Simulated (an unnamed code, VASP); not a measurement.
## TaN: VASP beside the unnamed code

Wanted: the spread between two codes on one cell, functional and k mesh. The cell is taken from a series of runs on this material, whose earlier steps may have relaxed, scaled, displaced or heated it; both programs get it as it stands.

Calculated with the unnamed code; plane waves, with VASP 6.6.1 beside it; LDA.

**1. Set-up**

It takes space group Fm-3m (No. 225, cubic). Conventional cell: a = 4.358 Å, b = 4.358 Å, c = 4.358 Å, α = 90.00°, β = 90.00°, γ = 90.00°. Nearest to N lie 6 Ta at 2.18 Å. Ta has 6 N at 2.18 Å nearest. Farther neighbours and most contacts between anions are not listed.

**2. VASP: single point, LDA**

With cell and atoms fixed, the geometry can't cause a difference; cores, projectors, grids and the points listed under the comparison can.

Lines of VASP's logs that name or quote its potential files are left out.

The input, INCAR:

```
SYSTEM = TaN
PREC = Accurate
ENCUT = 600
EDIFF = 1E-06
NELM = 120
ISMEAR = 0
SIGMA = 0.1
LREAL = .FALSE.
ALGO = Normal
GGA = PW92
NBANDS = 14
LASPH = .TRUE.
LORBIT = 11
LWAVE = .FALSE.
LCHARG = .FALSE.
ISIF = 2
GGA_COMPAT = .FALSE.
```

The input, POSCAR:

```
TaN
1.0
    0.0000000000      2.1790000000      2.1790000000
    2.1790000000      0.0000000000      2.1790000000
    2.1790000000      2.1790000000      0.0000000000
N Ta
1 1
Direct
    0.0000000000      0.0000000000      0.0000000000
    0.5000000000      0.5000000000      0.5000000000
```

The input, KPOINTS:

```
Automatic mesh
0
Gamma
8 8 8
0 0 0
```

The projector-augmented-wave data sets are N and Ta_pv (LDA family, release 64).

The run is started by

```bash
$ mpirun -np 1 vasp_std
```

Numbers of over 12 decimals in the logs are rounded to 6 here.

Log:

```text
[banner, memory and clock lines left out]
running    1 mpi-ranks, on    1 nodes
 distrk:  each k-point on    1 cores,    1 groups
 distr:  one band on    1 cores,    1 groups

 POSCAR found type information on POSCAR N Ta
 POSCAR found :  2 types and       2 ions
|                                                                             |
|               ----> ADVICE to this user running VASP <----                  |
|                                                                             |
|     You enforced a specific xc type in the INCAR file but a different       |
|     [... a line on the potential file left out ...]
|     I HOPE YOU KNOW WHAT YOU ARE DOING!                                     |
|                                                                             |

 LDA part: xc-table for (Slater(with rela. corr.)+PW92), standard interpolation
 POSCAR, INCAR and KPOINTS ok, starting setup
 FFT: planning ... GRIDC
 FFT: planning ... GRID_SOFT
 FFT: planning ... GRID
 WAVECAR not read
 entering main loop
       N       E                     dE             d eps       ncg     rms          rms(c)
DAV:   1     0.938227280993E+02    0.93823E+02   -0.97935E+03   812   0.135E+03
DAV:   2    -0.241378506686E+02   -0.11796E+03   -0.11146E+03   986   0.326E+02
DAV:   3    -0.271347590726E+02   -0.29969E+01   -0.29309E+01   896   0.466E+01
DAV:   4    -0.271504140939E+02   -0.15655E-01   -0.15649E-01   974   0.349E+00
DAV:   5    -0.271505285037E+02   -0.11441E-03   -0.11441E-03   914   0.269E-01    0.253E+01
DAV:   6    -0.242858162954E+02    0.28647E+01   -0.67814E+00   860   0.284E+01    0.106E+01
DAV:   7    -0.241742776078E+02    0.11154E+00   -0.38927E-01  1028   0.564E+00    0.721E+00
DAV:   8    -0.241366825732E+02    0.37595E-01   -0.13392E-01   962   0.322E+00    0.126E+00
DAV:   9    -0.241327196834E+02    0.39629E-02   -0.11261E-02   908   0.907E-01    0.281E-01
DAV:  10    -0.241325515393E+02    0.16814E-03   -0.46547E-04  1028   0.270E-01    0.976E-02
DAV:  11    -0.241325277151E+02    0.23824E-04   -0.55707E-05   878   0.725E-02    0.165E-02
DAV:  12    -0.241325273289E+02    0.38613E-06   -0.30156E-06  1028   0.157E-02
   1 F= -.24132527E+02 E0= -.24130973E+02  d E =-.310792E-02
```

Hardware: 1 MPI rank of AMD EPYC 7R43 (Zen 3), shared host.

OUTCAR, selected parts (step 2):

```text
ion  position               nearest neighbor table
   1  0.000  0.000  0.000-   2 2.18   2 2.18   2 2.18   2 2.18   2 2.18   2 2.18
   2  0.500  0.500  0.500-   1 2.18   1 2.18   1 2.18   1 2.18   1 2.18   1 2.18

  LATTYP: Found a face centered cubic cell.
 ALAT       =     4.3580000000

 Subroutine GETGRP returns: Found 48 space group operations
 (whereof 48 operations were pure point group operations)

The static configuration has the point symmetry O_h .

 Found     29 irreducible k-points:

   k-points           NKPTS =     29   k-points in BZ     NKDIM =     29   number of bands    NBANDS=     14

   dimension x,y,z NGX =    28 NGY =   28 NGZ =   28
   dimension x,y,z NGXF=    56 NGYF=   56 NGZF=   56

   ENCUT  =  600.0 eV  44.10 Ry    6.64 a.u.   6.15  6.15  6.15*2*pi/ulx,y,z

   NELECT =      16.0000    total number of electrons

 k-points in reciprocal lattice and weights: Automatic mesh
   0.00000000  0.00000000  0.00000000       0.002
   0.12500000  0.00000000  0.00000000       0.016
   0.25000000  0.00000000  0.00000000       0.016
   0.37500000  0.00000000  0.00000000       0.016
   0.50000000  0.00000000  0.00000000       0.008
   0.12500000  0.12500000  0.00000000       0.012
   0.25000000  0.12500000  0.00000000       0.047
   0.37500000  0.12500000  0.00000000       0.047
   0.50000000  0.12500000  0.00000000       0.047
[...]
-0.37500000  0.50000000  0.12500000       0.023
  -0.25000000  0.50000000  0.25000000       0.012

 average (electrostatic) potential at core
       1 -60.7068       2 -34.8825

 E-fermi :   9.7603

 k-point     1 :       0.0000    0.0000    0.0000
  band No.  band energies     occupation
    ...
      8       7.5043      2.00000
      9       7.5043      2.00000
     10       7.5043      2.00000
     11       9.7171      1.45885
     12       9.7171      1.45885
     13      11.6856      0.00000
     14      19.2120      0.00000

 k-point     2 :       0.1250    0.0000    0.0000
  band No.  band energies     occupation
    ...
      6       4.7610      2.00000
      7       4.7610      2.00000
      8       8.0500      2.00000
      9       8.0500      2.00000
     10       8.1225      2.00000
     11      11.1363      0.00000
     12      11.1363      0.00000
     13      12.6786      0.00000
     14      20.3641      0.00000

 k-point     3 :       0.2500    0.0000    0.0000
  band No.  band energies     occupation
    ...
      6       3.2784      2.00000
      7       3.2784      2.00000
      8       8.9487      2.00000
      9       9.2828      2.00000
     10       9.2828      2.00000
     11      13.7455      0.00000
     12      13.7455      0.00000
     13      14.4435      0.00000
     14      21.1726      0.00000

  Total       -0.0946629     -0.0946629     -0.0946629      0.0000000     -0.0000000     -0.0000000
  in kB       -7.3297412     -7.3297412     -7.3297412      0.0000000     -0.0000000     -0.0000000
  external PRESSURE =      -7.3297412 kB  Pullay stress =       0.0000000 kB

  energy-cutoff  :      600.00
  volume of cell :       20.69
      direct lattice vectors                 reciprocal lattice vectors
     0.000000000  2.179000000  2.179000000    -0.229463056  0.229463056  0.229463056
     2.179000000  0.000000000  2.179000000     0.229463056 -0.229463056  0.229463056
     2.179000000  2.179000000  0.000000000     0.229463056  0.229463056 -0.229463056

 POSITION                                       TOTAL-FORCE (eV/Angst)
 -----------------------------------------------------------------------------------
      0.00000      0.00000      0.00000         0.000000     -0.000000     -0.000000
      2.17900      2.17900      2.17900         0.000000      0.000000      0.000000
 -----------------------------------------------------------------------------------
    total drift:                                0.000000      0.000000      0.000000

  FREE ENERGIE OF THE ION-ELECTRON SYSTEM (eV)
  ---------------------------------------------------
  free  energy   TOTEN  =       -24.1325273289 eV

  energy  without entropy=      -24.1294194103  energy(sigma->0) =      -24.13097337

 total charge
# of ion       s       p       d       tot
------------------------------------------
    1        1.214   2.534   0.000   3.748
    2        0.280   6.237   2.516   9.033
--------------------------------------------------
tot          1.493   8.772   2.516  12.781

[... 3 further parts left out ...]
```

The k-mesh is coarse for a metal.

The run ends at a pressure of -0.73 GPa.

**3. The unnamed code: single point, LDA**

The unnamed code runs on its PAW soft_1 files.

The same cell, functional (in two slightly different forms), mesh and smearing now go to the unnamed code, which takes its cutoff from its data sets.

The input, input.yaml:

```yaml
crystal:
  lattice:
    - [0.0, 2.179, 2.179]
    - [2.179, 0.0, 2.179]
    - [2.179, 2.179, 0.0]
  atoms:
    - { symbol: "N", position: [0.0, 0.0, 0.0] }
    - { symbol: Ta, position: [0.5, 0.5, 0.5] }
kpoints:
  mp_grid: { grid: [8, 8, 8] }
hamiltonian:
  xc: lda
  pseudopotentials: { kind: paw, paw: { folder: soft_1 }, xc_functional: pbe }
scf:
  occupations: { method: gaussian, width: 0.1 }
output:
  forces: true
  stress: true
  eigenvalues: true
```

The run is started by

```bash
$ dft run input.yaml --threads 4 --pin off --max-ram 10240MiB --backend cpu --events-out ev --progress --plain --runs-dir out
```

Log:

```text
Engine: dft, aarch64-unknown-linux-gnu
Pseudopotentials: kind: paw
Pseudopotential: N, paw, valence charge 5, recommended cutoff 420 eV (normal), soft_1/N.paw
Pseudopotential: Ta, paw, valence charge 13, recommended cutoff 420 eV (normal), soft_1/Ta.paw
Functional definition: SPW92
  exchange = slater_x
  correlation = pw_c
Crystal: 2 atoms, lattice volume = 20.692 Å³
Basis set: ecut = 420 eV, 411 PW (Γ)
Bands: 13, of which v1, the nominal top of the filled ones, is band 9 counted from 1 (8 counted from 0)
Symmetry: 48 space group operations
Space group: Fm-3m (ITA 225), of the structure as read, at distance tolerance 2.7e-5 Å
k-points: 29 of 512
Non-local potential: N, projectors of the file, l = 0: 2, l = 1: 2, l = 2: 1
Non-local potential: Ta, projectors of the file, l = 0: 3, l = 1: 2, l = 2: 2, l = 3: 1
PAW form: soft (Blöchl's): semilocal exchange-correlation on the pseudo side does not see the compensation charge
PAW frozen core: N, regenerated for the run's functional, and the local potential with it (the file was generated under x = pbe(κ = 0.804, μ = 0.219515), c = pbe(β = 0.066725))
PAW frozen core: Ta, regenerated for the run's functional, and the local potential with it (the file was generated under x = pbe(κ = 0.804, μ = 0.219515), c = pbe(β = 0.066725))
PAW one-centre angular grid: N, 110 points (default); XC on 64 Gauss nodes
PAW one-centre angular grid: Ta, 590 points (default); XC on 64 Gauss nodes
Initial density: superposition of atomic densities (chi_scale 0.1, normalization cell, long waves kept (reshape's long-wave potential 0.00 eV rms))
Initial wavefunctions: pseudopotential atomic-orbital guess
Functional: x = slater, c = lda
SCF iter   1: F=—  HF=-10059.564633 eV  |F-HF|=—  |Δ(HF+E_count)|=         —  Δρ=5.01e-2  dr2=5.27e-1  ethr=3.10e-3  ⟨swp⟩=5.0  Hψ=3988  notcnv=0
automatic band count: the SCF goes on with 17 bands, as 13 were too few: the levels above may hold too much charge
preconditioner: auto → none  [metal: Δε(μ)=0.087 eV  Ē_g=16.105 eV  σ=0.100 eV  W_gap=0.44  n_scr=8 (ndim 8)  ℏωp=25.8 eV  f_vac=0.000  D(μ)=0.42/eV (n_scr^D=0)  sad-step TF]
SCF iter   2: F=—  HF=-10059.517718 eV  |F-HF|=—  |Δ(HF+E_count)|=   4.69e-2  Δρ=3.51e-2  dr2=2.90e-1  ethr=2.93e-3  ⟨swp⟩=1.0  Hψ=725  notcnv=0
SCF iter   3: F=—  HF=-10059.446048 eV  |F-HF|=—  |Δ(HF+E_count)|=   7.17e-2  Δρ=2.98e-3  dr2=4.60e-4  ethr=1.61e-3  ⟨swp⟩=2.4  Hψ=662  notcnv=0  defer=5
SCF iter   4: F=—  HF=-10059.446102 eV  |F-HF|=—  |Δ(HF+E_count)|=   5.35e-5  Δρ=6.41e-4  dr2=1.08e-4  ethr=2.55e-6  ⟨swp⟩=2.6  Hψ=925  notcnv=0  defer=51
SCF iter   5: F=—  HF=-10059.446075 eV  |F-HF|=—  |Δ(HF+E_count)|=   2.70e-5  Δρ=6.71e-5  dr2=8.35e-7  ethr=5.98e-7  ⟨swp⟩=2.4  Hψ=617  notcnv=0  defer=51
SCF iter   6: F=—  HF=-10059.446071 eV  |F-HF|=—  |Δ(HF+E_count)|=   3.43e-6  Δρ=6.54e-6  dr2=5.20e-9  ethr=5.56e-10  ⟨swp⟩=8.2  Hψ=2276  notcnv=0
SCF iter   7: F=-10059.446071 eV  HF=-10059.446071 eV  |F-HF|=0.00e0  |Δ(HF+E_count)|=   1.34e-9  Δρ=1.08e-6  dr2=8.31e-11  ethr=2.89e-11  ⟨swp⟩=2.0  Hψ=1305  notcnv=0
SCF 1 converged in 7 iterations: F = -10059.446071 eV  dr2 = 8.31e-11
  greatest PAW one-centre occupation: 0.999 electrons in one spin orbital (limit 2), on the Ta atom at site 1 (counted from 0), in its partial waves of l = 0
SCF converged after 7 iterations
Free energy (F): -10059.446071 eV
Harris-Foulkes:  -10059.446071 eV  (|F-HF|=0.00e0)
Internal energy: -10059.442973 eV  (E = F + TS)
E sigma→0 (E₀):  -10059.444522 eV
Entropy (-TS):   -0.003099 eV (-1.549 meV/atom)
Fermi energy:    21.891125 eV
--- Per-component energies (eV) ---
  E_band       = -41.321314
  E_kinetic    = 527.074450
  E_local      = -556.877588  (includes V_loc(G=0)·N_el)
  E_nonlocal   = 30.418548
  E_hartree    = 199.277666
  E_xc         = -379.320327
  E_vxc        = -311.578134  (∫ρ·V_xc dr)
  E_paw        = -8176.835060  (= ΣΔE_a)
  E_vpaw       = -128.914712  (= ΣTr[D̂ρ^β])
  E_aug_tail   = 0.000844  (compensation charges beyond the density's cutoff)
  E_ewald      = -1703.520548
  E_core_change = 0.339041  (= ΣΔE_core)
  E_smearing   = -0.003099  (= −TS)
  E_closure    = 0.000000  (closes the sum)
  Σ components = -10059.446071   (vs F -10059.446071, Δ=0.00e0)
--- Forces (eV/Å), atoms counted from 1 ---
  atom   1  N     -0.00000000     0.00000000     0.00000000
  atom   2  Ta     0.00000000    -0.00000000     0.00000000
  max |Σ_I F_I| component: 3.31e-29 eV/Å
--- Stress (GPa, compression-positive) ---
       -2.489871       0.000000       0.000000
        0.000000      -2.489871       0.000000
       -0.000000       0.000000      -2.489871
  P = ⅓ Tr σ = -2.4899 GPa (-24.899 kbar)
--- Band table (eV; the first three rows and the last of 29) ---
  k-point 0: bands = [... 5 lower, 17.9771, 17.9771, 17.9771, 19.6510, 19.6510, 19.6510, 21.8725, 21.8725, ... 4 higher]
  k-point 1: bands = [... 5 lower, 16.4149, 16.8835, 16.8835, 20.1943, 20.1943, 20.2547, 23.2764, 23.2764, ... 4 higher]
  k-point 2: bands = [... 5 lower, 14.0904, 15.4087, 15.4087, 21.0699, 21.4250, 21.4250, 25.8748, 25.8748, ... 4 higher]
  k-point 28: bands = [... 5 lower, 14.2360, 15.0180, 15.0180, 21.6502, 21.6502, 25.5678, 26.1883, 26.5264, ... 4 higher]
```

It took 1 s on 4 threads of Arm Neoverse V1, shared host; peak memory 0.26 GiB.

The column dr2 measures how far the density is from self-consistency, as an energy; F and HF (Harris–Foulkes) agree once it is small.

The run ends at a pressure of -2.49 GPa.

**4. Side by side**

Known differences besides the potentials themselves: the data sets hold 18 valence electrons in the unnamed code (on its PAW soft_1 files) and 16 in VASP; the cutoff is 420 eV in the unnamed code and 600 eV in VASP; VASP's log shows a relativistic correction to its local exchange, the unnamed code's none. Total energies have different zeros and are not compared.

The two programs side by side:

| quantity | unnamed code | VASP | difference |
| --- | --- | --- | --- |
| pressure (GPa) | -2.49 | -0.73 | -1.76 |

**5. Further runs**

Further runs change the set-up of one program: the unnamed code's method, potentials or start, or VASP's data sets, cutoff or form of LDA. The table gives that difference for each run.

| run | pressure (GPa) |
| --- | --- |
| as above | -1.8 |
| VASP with the data sets N and Ta_sv_GW | -0.96 |

**6. Outcome**

```json
{
  "difference in pressure (single point, LDA)": "-1.8 GPa"
}
```

What this shows: The difference in pressure is -1.8 GPa (single point, LDA), beyond the 1 GPa picked in this series as the mark of a large difference. The data sets hold unlike numbers of valence electrons (18 in the unnamed code and 16 in VASP), so part of the differences may come from the potentials. Single point, LDA, VASP with the data sets N and Ta_sv_GW: the difference in pressure goes from -1.8 to -0.96 GPa. Such differences can come from data sets, numerical settings and the points named under the comparisons, not from the functional's error against experiment.

[Lines on the potential files, build, host, timing and source positions are cut from VASP's logs without a mark.]

[Logs are printed without paths, hosts, clocks, repeated set-up lines and the standing remarks that a program may print on its own settings, such as how far it seeks lower states.]

[Hosts, paths, dates, database ids (printed as entryN), source tags and the programs' standing remarks are cut or masked in the printed files.]

[VASP runs that did not converge can be left out without a line of their own.]
